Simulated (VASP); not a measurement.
# MnSe (F-43m) in VASP: further runs

Runs on MnSe. Level: r2SCAN. Tasks: single point.

Everything below comes from runs of VASP 6.6.1. Logs are shortened: lines on timing, memory, paths and dates and some standing lists are left out, and cuts for length are marked.

## (1) The cell of the first run

Symmetry: F-43m, No. 216, cubic system. The conventional cell has a = 5.820 Å, b = 5.820 Å, c = 5.820 Å, α = 90.00°, β = 90.00°, γ = 90.00°. Mn (site symmetry -43m) has 4 Se at 2.52 Å within 3.3 Å. Within 3.3 Å of Se (site symmetry -43m) lie 4 Mn at 2.52 Å.

## (2) Single point, r2SCAN, collinear spin, ferromagnetic start

Contents of POSCAR:

```
MnSe
1.0
    0.0000000000      2.9100000000      2.9100000000
    2.9100000000      0.0000000000      2.9100000000
    2.9100000000      2.9100000000      0.0000000000
Mn Se
1 1
Direct
    0.0000000000      0.0000000000      0.0000000000
    0.7500000000      0.7500000000      0.7500000000
```

Contents of INCAR.step1:

```
SYSTEM = MnSe
PREC = Accurate ; ENCUT = 520
ISMEAR = 0 ; SIGMA = 0.05
LREAL = .False. ; LASPH = .True.
NELM = 150 ; ISPIN = 2
MAGMOM = 4.8 0 ; LMAXMIX = 4
NBANDS = 20 ; GGA = PE
ALGO = Normal ; EDIFF = 1E-4
LWAVE = .True. ; LCHARG = .False.
```

Contents of INCAR.step2:

```
SYSTEM = MnSe
PREC = Accurate ; ENCUT = 520
EDIFF = 1E-6 ; ISMEAR = 0
SIGMA = 0.05 ; LREAL = .False.
LASPH = .True. ; NELM = 150
ALGO = Normal ; ISIF = 2
LWAVE = .False. ; LCHARG = .False.
ISPIN = 2 ; MAGMOM = 4.8 0
LORBIT = 11 ; LMAXMIX = 4
METAGGA = R2SCAN ; LMIXTAU = .True.
NBANDS = 20 ; ISTART = 1
```

Contents of KPOINTS:

```
regular mesh
0
Gamma
  10 10 10
  0 0 0
```

Potentials or basis: VASP PAW PBE potentials, release 64 (Mn_pv, Se).

Command:

```sh
$ cat potpaw_PBE.64/Mn_pv/POTCAR potpaw_PBE.64/Se/POTCAR > POTCAR
$ cp INCAR.step1 INCAR
$ mpirun -np 1 vasp_std > vasp.out
$ cp INCAR.step2 INCAR
$ mpirun -np 1 vasp_std > vasp.out
```

OUTCAR:

```text
SYSTEM = MnSe
   PREC = Accurate
   ENCUT = 520
   EDIFF = 1E-6
   ISMEAR = 0
   LREAL = .False.
   LASPH = .True.
   NELM = 150
   ISIF = 2
   ISPIN = 2
   LORBIT = 11
   METAGGA = R2SCAN
   ISTART = 1

 ion  position               nearest neighbor table
   1  0.000  0.000  0.000-   2 2.52   2 2.52   2 2.52   2 2.52
   2  0.750  0.750  0.750-   1 2.52   1 2.52   1 2.52   1 2.52

  LATTYP: Found a face centered cubic cell.
 ALAT       =     5.8200000000

  Lattice vectors:

 A1 = (   0.0000000000,   2.9100000000,   2.9100000000)
 A2 = (   2.9100000000,   0.0000000000,   2.9100000000)
 A3 = (   2.9100000000,   2.9100000000,   0.0000000000)

Analysis of symmetry for initial positions (statically):
=====================================================================
 Subroutine PRICEL returns:
 Original cell was already a primitive cell.

 Routine SETGRP: Setting up the symmetry group for a
 face centered cubic supercell.

 Subroutine GETGRP returns: Found 24 space group operations
 (whereof 24 operations were pure point group operations)
 out of a pool of 48 trial point group operations.

The static configuration has the point symmetry T_d .

Analysis of symmetry for dynamics (positions and initial velocities):
=====================================================================
 Subroutine PRICEL returns:
 Original cell was already a primitive cell.

 Routine SETGRP: Setting up the symmetry group for a
 face centered cubic supercell.

 Subroutine GETGRP returns: Found 24 space group operations
 (whereof 24 operations were pure point group operations)
 out of a pool of 48 trial point group operations.

The dynamic configuration has the point symmetry T_d .

Analysis of structural, dynamic, and magnetic symmetry:
=====================================================================
 Subroutine PRICEL returns:
 Original cell was already a primitive cell.

 Routine SETGRP: Setting up the symmetry group for a
 face centered cubic supercell.

 Subroutine GETGRP returns: Found 24 space group operations
 (whereof 24 operations were pure point group operations)
 out of a pool of 48 trial point group operations.

The overall configuration has the point symmetry T_d .

 Subroutine INISYM returns: Found 24 space group operations
 (whereof 24 operations are pure point group operations),
 and found     1 'primitive' translations

----------------------------------------------------------------------------------------

                                     Primitive cell

[... 113 lines left out ...]
  Thomas-Fermi vector in A             =   2.327549
   LORBIT       =     11    0 simple, 1 ext, 2 COOP (PROOUT), +10 PAW based schemes
   METAGGA = R2SCAN    functional components
   LHFCALC =     F    Hartree Fock is set to
   AEXX    =    0.0000 exact exchange contribution
   IVDW    =     0    specifies the selected vdW correction
   LEPSILON=     F    determine dielectric tensor
   LRPA    =     F    only Hartree local field effects (RPA)
 spin polarized calculation
 Gauss-broadening in eV      SIGMA  =   0.05
  energy-cutoff  :      520.00
  volume of cell :       49.28
 maximum number of plane-waves:      1363
   NGX = 15   NGY = 15   NGZ = 15

 number of electron      19.0000012 magnetization       5.0000158

 Free energy of the ion-electron system (eV)
  ---------------------------------------------------
  ext. energy  EPLUGINS =         0.00000000
  ---------------------------------------------------
  free energy    TOTEN  =       -30.85795020 eV

  energy without entropy =      -30.85795020  energy(sigma->0) =      -30.85795020

 E-fermi :   3.9870     XC(G=0):  -9.6397

 val. band max:        3.7640052478   @ k =   0.0000   0.0000   0.0000
 cond. band min:       4.2793128066   @ k =   0.5000   0.5000   0.0000
 fundamental gap:      0.5153075588
 Fermi energy:         3.9870173870

 spin component 1

 k-point     1 :       0.0000    0.0000    0.0000
  band No.  band energies     occupation
      1     -49.6042      1.00000
      2     -49.6042      1.00000
      3     -49.6041      1.00000
      4     -10.7794      1.00000
      5      -1.4601      1.00000
      6      -1.4601      1.00000
[... 541 lines left out ...]
     19      18.0374      0.00000
     20      19.0098      0.00000

 [... further k-points ...]

 spin component 2

 k-point     1 :       0.0000    0.0000    0.0000
  band No.  band energies     occupation
      1     -43.4306      1.00000
      2     -43.4306      1.00000
      3     -43.4304      1.00000
      4     -10.5300      1.00000
      5       0.7186      1.00000
      6       0.7186      1.00000
[... 541 lines left out ...]
     19      19.0747      0.00000
     20      19.9787      0.00000

 [... further k-points ...]

------------------------ aborting loop because EDIFF is reached ----------------------------------------

  FORCE on cell =-STRESS in cart. coord.  units (eV):
  Direction    XX          YY          ZZ          XY          YZ          ZX
  --------------------------------------------------------------------------------------
  -------------------------------------------------------------------------------------
  Total        1.0039436      1.0039436      1.0039436      0.0000000      0.0000000     -0.0000000
  in kB       32.6370532     32.6370532     32.6370532      0.0000000      0.0000000     -0.0000000
  external PRESSURE =      32.6370532 kB  Pullay stress =       0.0000000 kB

 VOLUME and BASIS-vectors are now :
 -----------------------------------------------------------------------------
  energy-cutoff  :      520.00
  volume of cell :       49.28
      direct lattice vectors                 reciprocal lattice vectors
     0.000000000  2.910000000  2.910000000    -0.171821306  0.171821306  0.171821306
     2.910000000  0.000000000  2.910000000     0.171821306 -0.171821306  0.171821306
     2.910000000  2.910000000  0.000000000     0.171821306  0.171821306 -0.171821306

 POSITION                                       TOTAL-FORCE (eV/Angst)
 -----------------------------------------------------------------------------------
      0.00000      0.00000      0.00000         0.000000      0.000000      0.000000
      4.36500      4.36500      4.36500        -0.000000     -0.000000     -0.000000
 -----------------------------------------------------------------------------------
    total drift:                               -0.000019     -0.000019     -0.000019

  FREE ENERGIE OF THE ION-ELECTRON SYSTEM (eV)
  ---------------------------------------------------
  free  energy   TOTEN  =       -30.8579502025 eV

  energy  without entropy=      -30.8579502025  energy(sigma->0) =      -30.85795020

 total charge

# of ion       s       p       d       tot
------------------------------------------
    1        0.279   6.207   4.876  11.362
    2        1.426   2.542   0.028   3.996
--------------------------------------------------
tot          1.706   8.749   4.904  15.358

 magnetization (x)

# of ion       s       p       d       tot
------------------------------------------
    1        0.054   0.066   4.351   4.471
    2        0.012   0.043   0.020   0.075
--------------------------------------------------
tot          0.066   0.109   4.370   4.546
```

It took 4.5 min on 1 thread of Oxide Virtual Turin-like, shared host; peak memory 0.23 GiB.

Results:

```
Free energy                                           : -30.8580 eV
Pressure                                              : 3.3 GPa
Band gap on the k mesh                                : 0.52 eV, indirect (least direct gap 0.91 eV)
Net moment                                            : 5.00 μB per cell
Site moments                                          : Mn +4.47; Se +0.07 μB
Valence electrons inside the program's atomic spheres : Mn 11.36; Se 4.00
```

Caveat: the PAW data sets were made with another functional, which shifts forces and pressure a little; a cell with one magnetic atom can't hold antiferromagnetic order, which such compounds often take.

## (3) Single point, r2SCAN, collinear spin, ferromagnetic start

POSCAR is that of step 2.

Contents of INCAR.step1:

```
ALGO = Normal ; EDIFF = 1E-4
ENCUT = 520 ; GGA = PE
ISMEAR = 0 ; ISPIN = 2
LASPH = True ; LCHARG = False
LMAXMIX = 4 ; LREAL = False
LWAVE = True ; MAGMOM = 4.8 0
NBANDS = 20 ; NELM = 150
PREC = Accurate ; SIGMA = 0.05
```

Contents of INCAR.step2:

```
ALGO = Normal ; EDIFF = 1E-6
ENCUT = 520 ; ISIF = 2
ISMEAR = 0 ; ISPIN = 2
ISTART = 1 ; LASPH = True
LCHARG = False ; LMAXMIX = 4
LMIXTAU = True ; LORBIT = 11
LREAL = False ; LWAVE = False
MAGMOM = 4.8 0 ; METAGGA = R2SCAN
NBANDS = 20 ; NELM = 150
PREC = Accurate ; SIGMA = 0.05
```

Contents of KPOINTS:

```
k-points
0
Gamma
  12 12 12
```

Potentials or basis: VASP PAW PBE potentials, release 64 (Mn_pv, Se).

Command:

```sh
$ cat potpaw_PBE.64/Mn_pv/POTCAR potpaw_PBE.64/Se/POTCAR > POTCAR
$ cp INCAR.step1 INCAR
$ mpirun -np 1 vasp_std > vasp.out
$ cp INCAR.step2 INCAR
$ mpirun -np 1 vasp_std > vasp.out
```

Run time: 6 min. Hardware: 1 thread of Oxide Virtual Turin-like, shared host; peak memory 0.26 GiB.

It converged, with:

```yaml
Free_energy: -30.8580 eV
Pressure: 3.3 GPa
Band_gap_on_the_k_mesh: 0.52 eV, indirect (least direct gap 0.91 eV)
Net_moment: 5.00 μB per cell
Site_moments: Mn +4.47; Se +0.07 μB
Valence_electrons_inside_the_program's_atomic_spheres: Mn 11.36; Se 4.00
```

Levels at points of the mesh, in eV from the valence-band top:
Spin up:
```csv
k point,band 9,band 10,band 11,band 12,band 13,band 14,band 15,band 16
"(0.00, 0.00, 0.00)",-3.93,0.00,0.00,0.00,0.91,5.71,5.71,5.71
"(0.50, 0.00, 0.00)",-3.86,-3.67,-1.06,-1.06,2.72,6.14,6.14,7.22
"(0.50, 0.50, 0.00)",-3.79,-3.38,-2.59,-2.59,2.51,3.98,9.75,10.90
```
Spin down:
| k point | band 5 | band 6 | band 7 | band 8 | band 9 | band 10 |
| --- | --- | --- | --- | --- | --- | --- |
| (0.00, 0.00, 0.00) | -3.05 | -3.05 | -3.05 | 1.57 | 1.57 | 2.18 |
| (0.50, 0.00, 0.00) | -5.21 | -3.03 | -3.03 | 1.53 | 1.68 | 1.68 |
| (0.50, 0.50, 0.00) | -5.08 | -3.28 | -3.28 | 0.52 | 1.47 | 1.97 |

Caveat: the PAW data sets were made with another functional, which shifts forces and pressure a little; a cell with one magnetic atom can't hold antiferromagnetic order, which such compounds often take. A k mesh can miss the band edges.
